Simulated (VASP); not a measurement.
# HCl (Imm2) in VASP: a series of runs, part 2 of 2

VASP 6.6.1. The steps go on from the part before.

## (4) Relaxation of cell and atoms, PBE+D3(BJ)

This run uses another cell than the first one, of 20.47 Å³/atom, 0.771 times its volume.

Input file INCAR:

```
SYSTEM = HCl
PREC = Accurate
ENCUT = 600
EDIFF = 1E-6
ISMEAR = 0
SIGMA = 0.02
LREAL = .FALSE.
LASPH = .TRUE.
NELM = 100
ALGO = Normal
ISIF = 3
LWAVE = .FALSE.
LCHARG = .FALSE.
GGA = PE
IVDW = 12
IBRION = 2
NSW = 100
EDIFFG = -0.005
```

Input file KPOINTS:

```
regular mesh
0
G
  8 8 8
  0 0 0
```

Input file POSCAR:

```
HCl
1.0
   -1.9689191299      1.9752536904      2.6316135515
    1.9689191299     -1.9752536904      2.6316135515
    1.9689191299      1.9752536904     -2.6316135515
H Cl
1 1
Direct
    0.7110066216      0.7110066216      0.0000000000
    0.9569933784      0.9569933784      0.0000000000
```

Potentials or basis: VASP PAW PBE potentials, release 64 (H, Cl).

On the command line:

```console
> cat potpaw_PBE.64/H/POTCAR potpaw_PBE.64/Cl/POTCAR > POTCAR
> mpirun -np 1 vasp_std > vasp.out
```

OUTCAR:

```text
SYSTEM = HCl
   PREC = Accurate
   ENCUT = 600
   EDIFF = 1E-6
   ISMEAR = 0
   LREAL = .FALSE.
   LASPH = .TRUE.
   NELM = 100
   ISIF = 3
   GGA = PE
   IVDW = 12
   IBRION = 2
   NSW = 100
   EDIFFG = -0.005
 IVDW          = 12

 ion  position               nearest neighbor table
   1  0.711  0.711  0.000-   2 1.29
   2  0.957  0.957  0.000-   1 1.29

  LATTYP: Found a body centered orthorhombic cell.
 ALAT       =     3.9378382598
 B/A-ratio  =     1.0032172782
 C/A-ratio  =     1.3365777759

  Lattice vectors:

 A1 = (  -1.9689191299,   1.9752536904,   2.6316135515)
 A2 = (   1.9689191299,  -1.9752536904,   2.6316135515)
 A3 = (   1.9689191299,   1.9752536904,  -2.6316135515)

Analysis of symmetry for initial positions (statically):
=====================================================================
 Subroutine PRICEL returns:
 Original cell was already a primitive cell.

 Routine SETGRP: Setting up the symmetry group for a
 body centered orthorhombic supercell.

 Subroutine GETGRP returns: Found  4 space group operations
 (whereof  4 operations were pure point group operations)
 out of a pool of  8 trial point group operations.

The static configuration has the point symmetry C_2v.

Analysis of symmetry for dynamics (positions and initial velocities):
=====================================================================
[... 166 lines left out ...]
 E8    (eV) :    -0.0494
[... 105 lines left out ...]
  FREE ENERGIE OF THE ION-ELECTRON SYSTEM (eV)
  ---------------------------------------------------
  free  energy   TOTEN  =        -6.3323915446 eV

  energy  without entropy=       -6.3323915446  energy(sigma->0) =       -6.33239154

[... ionic steps 4 to 7 ...]

--------------------------------------- Ionic step        8  -------------------------------------------

 number of electron       8.0000000 magnetization

------------------------ aborting loop because EDIFF is reached ----------------------------------------
[... 75 lines left out ...]
--------------------------------------- Ionic step       10  -------------------------------------------

 number of electron       8.0000000 magnetization

 Free energy of the ion-electron system (eV)
  ---------------------------------------------------
  ext. energy  EPLUGINS =         0.00000000
  ---------------------------------------------------
  free energy    TOTEN  =        -6.16964057 eV

  energy without entropy =       -6.16964057  energy(sigma->0) =       -6.16964057

 E-fermi :  -2.3159     XC(G=0):  -7.0692

 val. band max:       -2.4407535793   @ k =   0.0000   0.0000   0.0000
 cond. band min:       2.8366249187   @ k =   0.0000   0.0000   0.0000
 fundamental gap:      5.2773784980
 Fermi energy:        -2.3159000438

 k-point     1 :       0.0000    0.0000    0.0000
  band No.  band energies     occupation
      1     -16.5863      2.00000
      2      -6.1422      2.00000
      3      -2.4412      2.00000
      4      -2.4408      2.00000
      5       2.8366      0.00000
      6       7.9610      0.00000
      7       9.5016      0.00000
      8       9.5037      0.00000
[... 243 lines left out ...]
 k-point    24 :       0.2500    0.3750    0.0000
  band No.  band energies     occupation
      1     -16.2178      2.00000
      2      -6.9236      2.00000
      3      -3.5554      2.00000
      4      -3.1058      2.00000
      5       4.8631      0.00000
      6       7.4545      0.00000
      7       8.7802      0.00000
      8       9.0104      0.00000

 [... further k-points ...]

------------------------ aborting loop because EDIFF is reached ----------------------------------------

 Edisp (eV)   -0.16286

 E8    (eV) :    -0.0499
[... 25 lines left out ...]
  FREE ENERGIE OF THE ION-ELECTRON SYSTEM (eV)
  ---------------------------------------------------
  free  energy   TOTEN  =        -6.3324989446 eV

  energy  without entropy=       -6.3324989446  energy(sigma->0) =       -6.33249894

 reached required accuracy - stopping structural energy minimisation
```

CONTCAR:

```text
HCl
   1.00000000000000
    -1.9623939029016149    1.9620537968116181    2.6411700248022907
     1.9623939029016149   -1.9620537968116181    2.6411700248022907
     1.9623939029016149    1.9620537968116181   -2.6411700248022907
  H               Cl
     1     1
Direct
     0.7118535314415115    0.7118535314415115    0.0000000000000000
     0.9561464685584877    0.9561464685584877    0.0000000000000000

  0.00000000E+00  0.00000000E+00  0.00000000E+00
  0.00000000E+00  0.00000000E+00  0.00000000E+00
```

Run time: 81 s. Hardware: 1 thread of Intel Xeon Platinum 8488C (Sapphire Rapids), shared host; peak memory 0.21 GiB.

What came out:

```yaml
Free_energy: -6.3325 eV
Relaxed_volume: 20.34 Å³/atom
Relaxed_cell: a = 3.831 Å, b = 3.831 Å, c = 3.831 Å, α = 118.37°, β = 118.39°, γ = 92.83°
Space_group_after_relaxing_to_0.05_Å: I4mm (No. 107)
Energy_gained_by_relaxing: 0.2 meV/atom
Ionic_steps: 10
Pressure_after_relaxing: 0.0 GPa
Largest_force_after_relaxing: 0.005 eV/Å
Band_gap_on_the_k_mesh: 5.28 eV, direct
Dispersion_energy_per_atom: -0.081 eV
```

Forces on the atoms (eV/Å):
```
H    0.000  0.000  0.005
Cl   0.000  0.000 -0.005
```

Step by step:
```
step  energy change (eV)  largest force (eV/Å)  pressure (GPa)  volume (Å³)
   1              0.0000                0.1283           -0.22        40.94
   2              0.0020                0.3710            0.64        40.77
   3             -0.0003                0.0033           -0.01        40.90
   4             -0.0003                0.0004           -0.01        40.89
   5             -0.0003                0.0001           -0.01        40.88
   6             -0.0003                0.0015            0.00        40.85
   7             -0.0003                0.0041            0.01        40.79
   8             -0.0004                0.0079            0.03        40.67
   9             -0.0004                0.0437           -0.06        40.69
  10             -0.0004                0.0048            0.01        40.68
```

Final structure:
```
H Cl
1.0
    -1.96239    1.96205    2.64117
     1.96239   -1.96205    2.64117
     1.96239    1.96205   -2.64117
H Cl
1 1
Direct
  0.71185 0.71185 0.00000
  0.95615 0.95615 0.00000
```

Levels at points of the mesh, in eV from the valence-band top:
| k point | band 2 | band 3 | band 4 | band 5 | band 6 | band 7 |
| --- | --- | --- | --- | --- | --- | --- |
| (0.00, 0.00, 0.00) | -3.70 | 0.00 | 0.00 | 5.28 | 10.40 | 11.94 |
| (0.50, 0.00, 0.00) | -4.53 | -1.01 | -0.27 | 7.36 | 9.15 | 11.32 |
| (0.00, 0.50, 0.00) | -4.53 | -1.01 | -0.27 | 7.36 | 9.15 | 11.32 |
| (0.50, 0.50, 0.00) | -4.23 | -1.68 | -0.45 | 6.07 | 9.29 | 12.92 |
| (0.50, 0.50, 0.50) | -5.00 | -0.72 | -0.72 | 5.71 | 9.82 | 12.72 |

## (5) The runs side by side

```csv
task,cell,k mesh,cutoff (eV),smearing,gap on the mesh (eV),pressure (GPa),largest force (eV/Å)
single point,"Imm2, 26.53 Å³/atom",6 × 6 × 6,520,gaussian 0.1 eV,5.18,-0.2,0.15
single point,"Imm2, 20.47 Å³/atom",8 × 8 × 8,520,gaussian 0.02 eV,5.25,-0.3,0.12
relaxation of cell and atoms,relaxed,8 × 8 × 8,600,gaussian 0.02 eV,5.28,0.0,-
```

Alike in all rows: level PBE+D3(BJ); potentials or basis VASP PAW PBE potentials, release 64 (H, Cl); no spin polarisation.

Absolute energies hang on the potentials; compare differences alone.
